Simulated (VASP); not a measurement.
# YbAl2Ni (Cmcm) in VASP: single point with LDA

Aim: the single point of YbAl2Ni with LDA.

All numbers are computed with VASP 6.6.1; they aren't measurements. Logs are shortened: lines on timing, memory, paths and dates and some standing lists are left out, and cuts for length are marked.

## Step 1: The crystal as given

The structure is orthorhombic, space group Cmcm (No. 63). Conventional cell: a = 4.069 Å, b = 9.959 Å, c = 6.872 Å, α = 90.00°, β = 90.00°, γ = 90.00°. Around Yb (site symmetry m2m) lie 3 Ni at 2.77 to 3.00 Å and 6 Al at 3.04 to 3.14 Å. Ni (site symmetry m2m) is surrounded by 6 Al at 2.48 to 2.52 Å and 1 Yb at 2.77 Å. Around Al (site symmetry m) lie 3 Ni at 2.48 to 2.52 Å and 1 Al at 2.69 Å.

## Step 2: Single point, LDA, collinear spin, zero start

INCAR reads:

```
SYSTEM = YbAl2Ni
  PREC = Accurate
  ENCUT = 520
  EDIFF = 1E-7
  ISMEAR = 1
  SIGMA = 0.0346
  LREAL = .False.
  LASPH = .True.
  NELM = 150
  ALGO = Normal
  ISIF = 2
  LWAVE = .False.
  LCHARG = .False.
  ISPIN = 2
  MAGMOM = 0 0 0 0 0 0 0 0
  LORBIT = 11
  LMAXMIX = 6
  GGA = CA
  NBANDS = 54
```

KPOINTS reads:

```
Automatic mesh
0
Gamma
  5 5 3
  0 0 0
```

POSCAR reads:

```
YbAl2Ni
1.0
    2.0344252700      4.9795632700      0.0000000000
    2.0344252700     -4.9795632700      0.0000000000
    0.0000000000      0.0000000000     -6.8723914900
Yb Ni Al
2 2 4
Direct
    0.4359000000      0.5641000000      0.7500000000
    0.5641000000      0.4359000000      0.2500000000
    0.7144000000      0.2856000000      0.7500000000
    0.2856000000      0.7144000000      0.2500000000
    0.1510000000      0.8490000000      0.9460000000
    0.8490000000      0.1510000000      0.4460000000
    0.8490000000      0.1510000000      0.0540000000
    0.1510000000      0.8490000000      0.5540000000
```

Potentials or basis: VASP PAW PBE potentials, release 64 (Yb, Ni, Al).

Started as:

```sh
cat potpaw_PBE.64/Yb/POTCAR potpaw_PBE.64/Ni/POTCAR potpaw_PBE.64/Al/POTCAR > POTCAR
mpirun -np 1 vasp_std > vasp.out
```

OUTCAR:

```text
SYSTEM = YbAl2Ni
   PREC = Accurate
   ENCUT = 520
   EDIFF = 1E-7
   ISMEAR = 1
   LREAL = .False.
   LASPH = .True.
   NELM = 150
   ISIF = 2
   ISPIN = 2
   LORBIT = 11
   GGA = CA

 ion  position               nearest neighbor table
   1  0.436  0.564  0.750-   3 2.77   3 3.00   3 3.00   6 3.04   7 3.04   6 3.04   7 3.04   8 3.14
                             5 3.14   8 3.25   5 3.25   8 3.25   5 3.25   2 3.67   2 3.67
   2  0.564  0.436  0.250-   4 2.77   4 3.00   4 3.00   5 3.04   8 3.04   5 3.04   8 3.04   7 3.14
                             6 3.14   6 3.25   7 3.25   6 3.25   7 3.25   1 3.67   1 3.67
   3  0.714  0.286  0.750-   6 2.48   7 2.48   5 2.52   8 2.52   5 2.52   8 2.52   1 2.77   1 3.00
                             1 3.00
   4  0.286  0.714  0.250-   5 2.48   8 2.48   6 2.52   7 2.52   6 2.52   7 2.52   2 2.77   2 3.00
                             2 3.00
   5  0.151  0.849  0.946-   4 2.48   3 2.52   3 2.52   8 2.69   7 2.93   7 2.93   2 3.04   2 3.04
                             7 3.10   1 3.14   1 3.25   1 3.25
   6  0.849  0.151  0.446-   3 2.48   4 2.52   4 2.52   7 2.69   8 2.93   8 2.93   1 3.04   1 3.04
                             8 3.10   2 3.14   2 3.25   2 3.25
   7  0.849  0.151  0.054-   3 2.48   4 2.52   4 2.52   6 2.69   5 2.93   5 2.93   1 3.04   1 3.04
                             5 3.10   2 3.14   2 3.25   2 3.25
   8  0.151  0.849  0.554-   4 2.48   3 2.52   3 2.52   5 2.69   6 2.93   6 2.93   2 3.04   2 3.04
                             6 3.10   1 3.14   1 3.25   1 3.25

  LATTYP: Found a base centered orthorhombic cell.
 ALAT       =     4.0688505400
 B/A-ratio  =     2.4476511098
 C/A-ratio  =     1.6890252966

  Lattice vectors:

 A1 = (   2.0344252700,   4.9795632700,   0.0000000000)
 A2 = (   2.0344252700,  -4.9795632700,   0.0000000000)
 A3 = (   0.0000000000,   0.0000000000,  -6.8723914900)

Analysis of symmetry for initial positions (statically):
=====================================================================
 Subroutine PRICEL returns:
 Original cell was already a primitive cell.

 Routine SETGRP: Setting up the symmetry group for a
 base centered orthorhombic supercell.

 Subroutine GETGRP returns: Found  8 space group operations
 (whereof  4 operations were pure point group operations)
[... 181 lines left out ...]
  ---------------------------------------------------
  ext. energy  EPLUGINS =         0.00000000
  ---------------------------------------------------
  free energy    TOTEN  =       -42.87573696 eV

  energy without entropy =      -42.87601210  energy(sigma->0) =      -42.87582867

 E-fermi :   5.5839     XC(G=0): -11.2201

 val. band max:        5.5236492561   @ k =   0.2000   0.0000   0.3333
 cond. band min:       5.5853848254   @ k =  -0.2000   0.2000   0.3333
 fundamental gap:      0.0617355693
 Fermi energy:         5.5839032222

 spin component 1

 k-point     1 :       0.0000    0.0000    0.0000
  band No.  band energies     occupation
      1     -45.3612      1.00000
      2     -45.3542      1.00000
      3     -18.0146      1.00000
      4     -17.8533      1.00000
      5     -17.8482      1.00000
      6     -17.8469      1.00000
[... 979 lines left out ...]
     51      10.3989      0.00000
     52      10.7317      0.00000
 Fermi energy:         5.5839032222

 spin component 2

 k-point     1 :       0.0000    0.0000    0.0000
  band No.  band energies     occupation
      1     -45.3612      1.00000
      2     -45.3542      1.00000
      3     -18.0146      1.00000
      4     -17.8533      1.00000
      5     -17.8482      1.00000
      6     -17.8469      1.00000
[... 979 lines left out ...]
     51      10.3989      0.00000
     52      10.7317      0.00000
 [bands above 52 left out]

------------------------ aborting loop because EDIFF is reached ----------------------------------------

  FORCE on cell =-STRESS in cart. coord.  units (eV):
  Direction    XX          YY          ZZ          XY          YZ          ZX
  --------------------------------------------------------------------------------------
  -------------------------------------------------------------------------------------
  Total       -4.7622578     -5.4441069     -3.2935480      0.0000000      0.0000000      0.0000000
  in kB      -54.7964727    -62.6421052    -37.8969010      0.0000000      0.0000000      0.0000000
  external PRESSURE =     -51.7784930 kB  Pullay stress =       0.0000000 kB

 VOLUME and BASIS-vectors are now :
 -----------------------------------------------------------------------------
  energy-cutoff  :      520.00
  volume of cell :      139.24
      direct lattice vectors                 reciprocal lattice vectors
     2.034425270  4.979563270  0.000000000     0.245769657  0.100410412  0.000000000
     2.034425270 -4.979563270  0.000000000     0.245769657 -0.100410412  0.000000000
     0.000000000  0.000000000 -6.872391490     0.000000000  0.000000000 -0.145509755

 POSITION                                       TOTAL-FORCE (eV/Angst)
 -----------------------------------------------------------------------------------
      2.03443     -0.63838     -5.15429         0.000000      0.137858      0.000000
      2.03443      0.63838     -1.71810         0.000000     -0.137858      0.000000
      2.03443      2.13524     -5.15429         0.000000      0.005772      0.000000
      2.03443     -2.13524     -1.71810         0.000000     -0.005772      0.000000
      2.03443     -3.47574     -6.50128         0.000000      0.339622      0.042534
      2.03443      3.47574     -3.06509         0.000000     -0.339622      0.042534
      2.03443      3.47574     -0.37111         0.000000     -0.339622     -0.042534
      2.03443     -3.47574     -3.80730         0.000000      0.339622     -0.042534
 -----------------------------------------------------------------------------------
    total drift:                               -0.000000      0.000000     -0.000000

  FREE ENERGIE OF THE ION-ELECTRON SYSTEM (eV)
  ---------------------------------------------------
  free  energy   TOTEN  =       -42.8757369574 eV

  energy  without entropy=      -42.8760120967  energy(sigma->0) =      -42.87582867

 total charge

# of ion       s       p       d       f       tot
--------------------------------------------------
    1        2.169   6.034   0.446  13.521  22.169
    2        2.169   6.034   0.446  13.521  22.169
    3        0.533   0.487   8.419   0.000   9.438
    4        0.533   0.487   8.419   0.000   9.438
    5        0.417   0.379   0.000   0.000   0.795
    6        0.417   0.379   0.000   0.000   0.795
    7        0.417   0.379   0.000   0.000   0.795
    8        0.417   0.379   0.000   0.000   0.795
--------------------------------------------------
tot          7.070  14.555  17.729  27.042  66.396

 magnetization (x)

# of ion       s       p       d       f       tot
--------------------------------------------------
    1        0.000   0.000  -0.000   0.000   0.000
    2        0.000   0.000  -0.000   0.000   0.000
    3       -0.000  -0.000  -0.000   0.000  -0.000
    4       -0.000  -0.000  -0.000   0.000  -0.000
    5       -0.000  -0.000   0.000   0.000  -0.000
    6       -0.000  -0.000   0.000   0.000  -0.000
    7       -0.000  -0.000   0.000   0.000  -0.000
    8       -0.000  -0.000   0.000   0.000  -0.000
--------------------------------------------------
tot         -0.000   0.000  -0.000   0.000   0.000
```

stdout:

```text
POSCAR found type information on POSCAR YbNiAl
 POSCAR found :  3 types and       8 ions
 scaLAPACK will be used
 -----------------------------------------------------------------------------
|                                                                             |
|                                                                             |
|     You enforced a specific xc type in the INCAR file but a different       |
|     I HOPE YOU KNOW WHAT YOU ARE DOING!                                     |
|                                                                             |
 -----------------------------------------------------------------------------

 LDA part: xc-table for (Slater(with rela. corr.)+CA(PZ))
 , standard interpolation
 POSCAR, INCAR and KPOINTS ok, starting setup
 FFT: planning ... GRIDC
 FFT: planning ... GRID_SOFT
 FFT: planning ... GRID
 WAVECAR not read
 entering main loop
```

Wall time 14 min (1 thread of Intel Xeon 6975P-C (Granite Rapids), shared host); peak memory 0.38 GiB.

What came out:

- Free energy: -42.8757 eV
- Pressure: -5.2 GPa
- Largest force: 0.342 eV/Å
- Band gap on the k mesh: none (metal or under the smearing width)
- Net moment: 0.00 μB per cell
- Valence electrons inside the program's atomic spheres: Yb 22.17; Ni 9.44; Al 0.80

Forces on the atoms (eV/Å):
```
Yb   0.000  0.138  0.000
Yb   0.000 -0.138  0.000
Ni   0.000  0.006  0.000
Ni   0.000 -0.006  0.000
Al   0.000  0.340  0.043
Al   0.000 -0.340  0.043
Al   0.000 -0.340 -0.043
Al   0.000  0.340 -0.043
```

Stress tensor (GPa, compression positive):
```
-5.48  0.00  0.00
 0.00 -6.26  0.00
 0.00  0.00 -3.79
```

Levels at points of the mesh, in eV from the Fermi level:
Spin up:
```tsv
k point	band 37	band 38	band 39	band 40	band 41	band 42	band 43	band 44
(0.00, 0.00, 0.00)	-0.24	-0.23	0.02	0.27	0.79	1.08	1.23	1.28
```
Spin down:
```
           k point  band 38  band 39  band 40  band 41  band 42  band 43
(0.00, 0.00, 0.00)    -0.23     0.02     0.27     0.79     1.08     1.23
```

Caveat: the PAW data sets were made with another functional, which shifts forces and pressure a little; spin-orbit coupling is left out, which moves the levels of the heavy elements; without U or exact exchange the f levels are misplaced, which can shift volumes. The state reached can hang on the start; a lower one may exist.
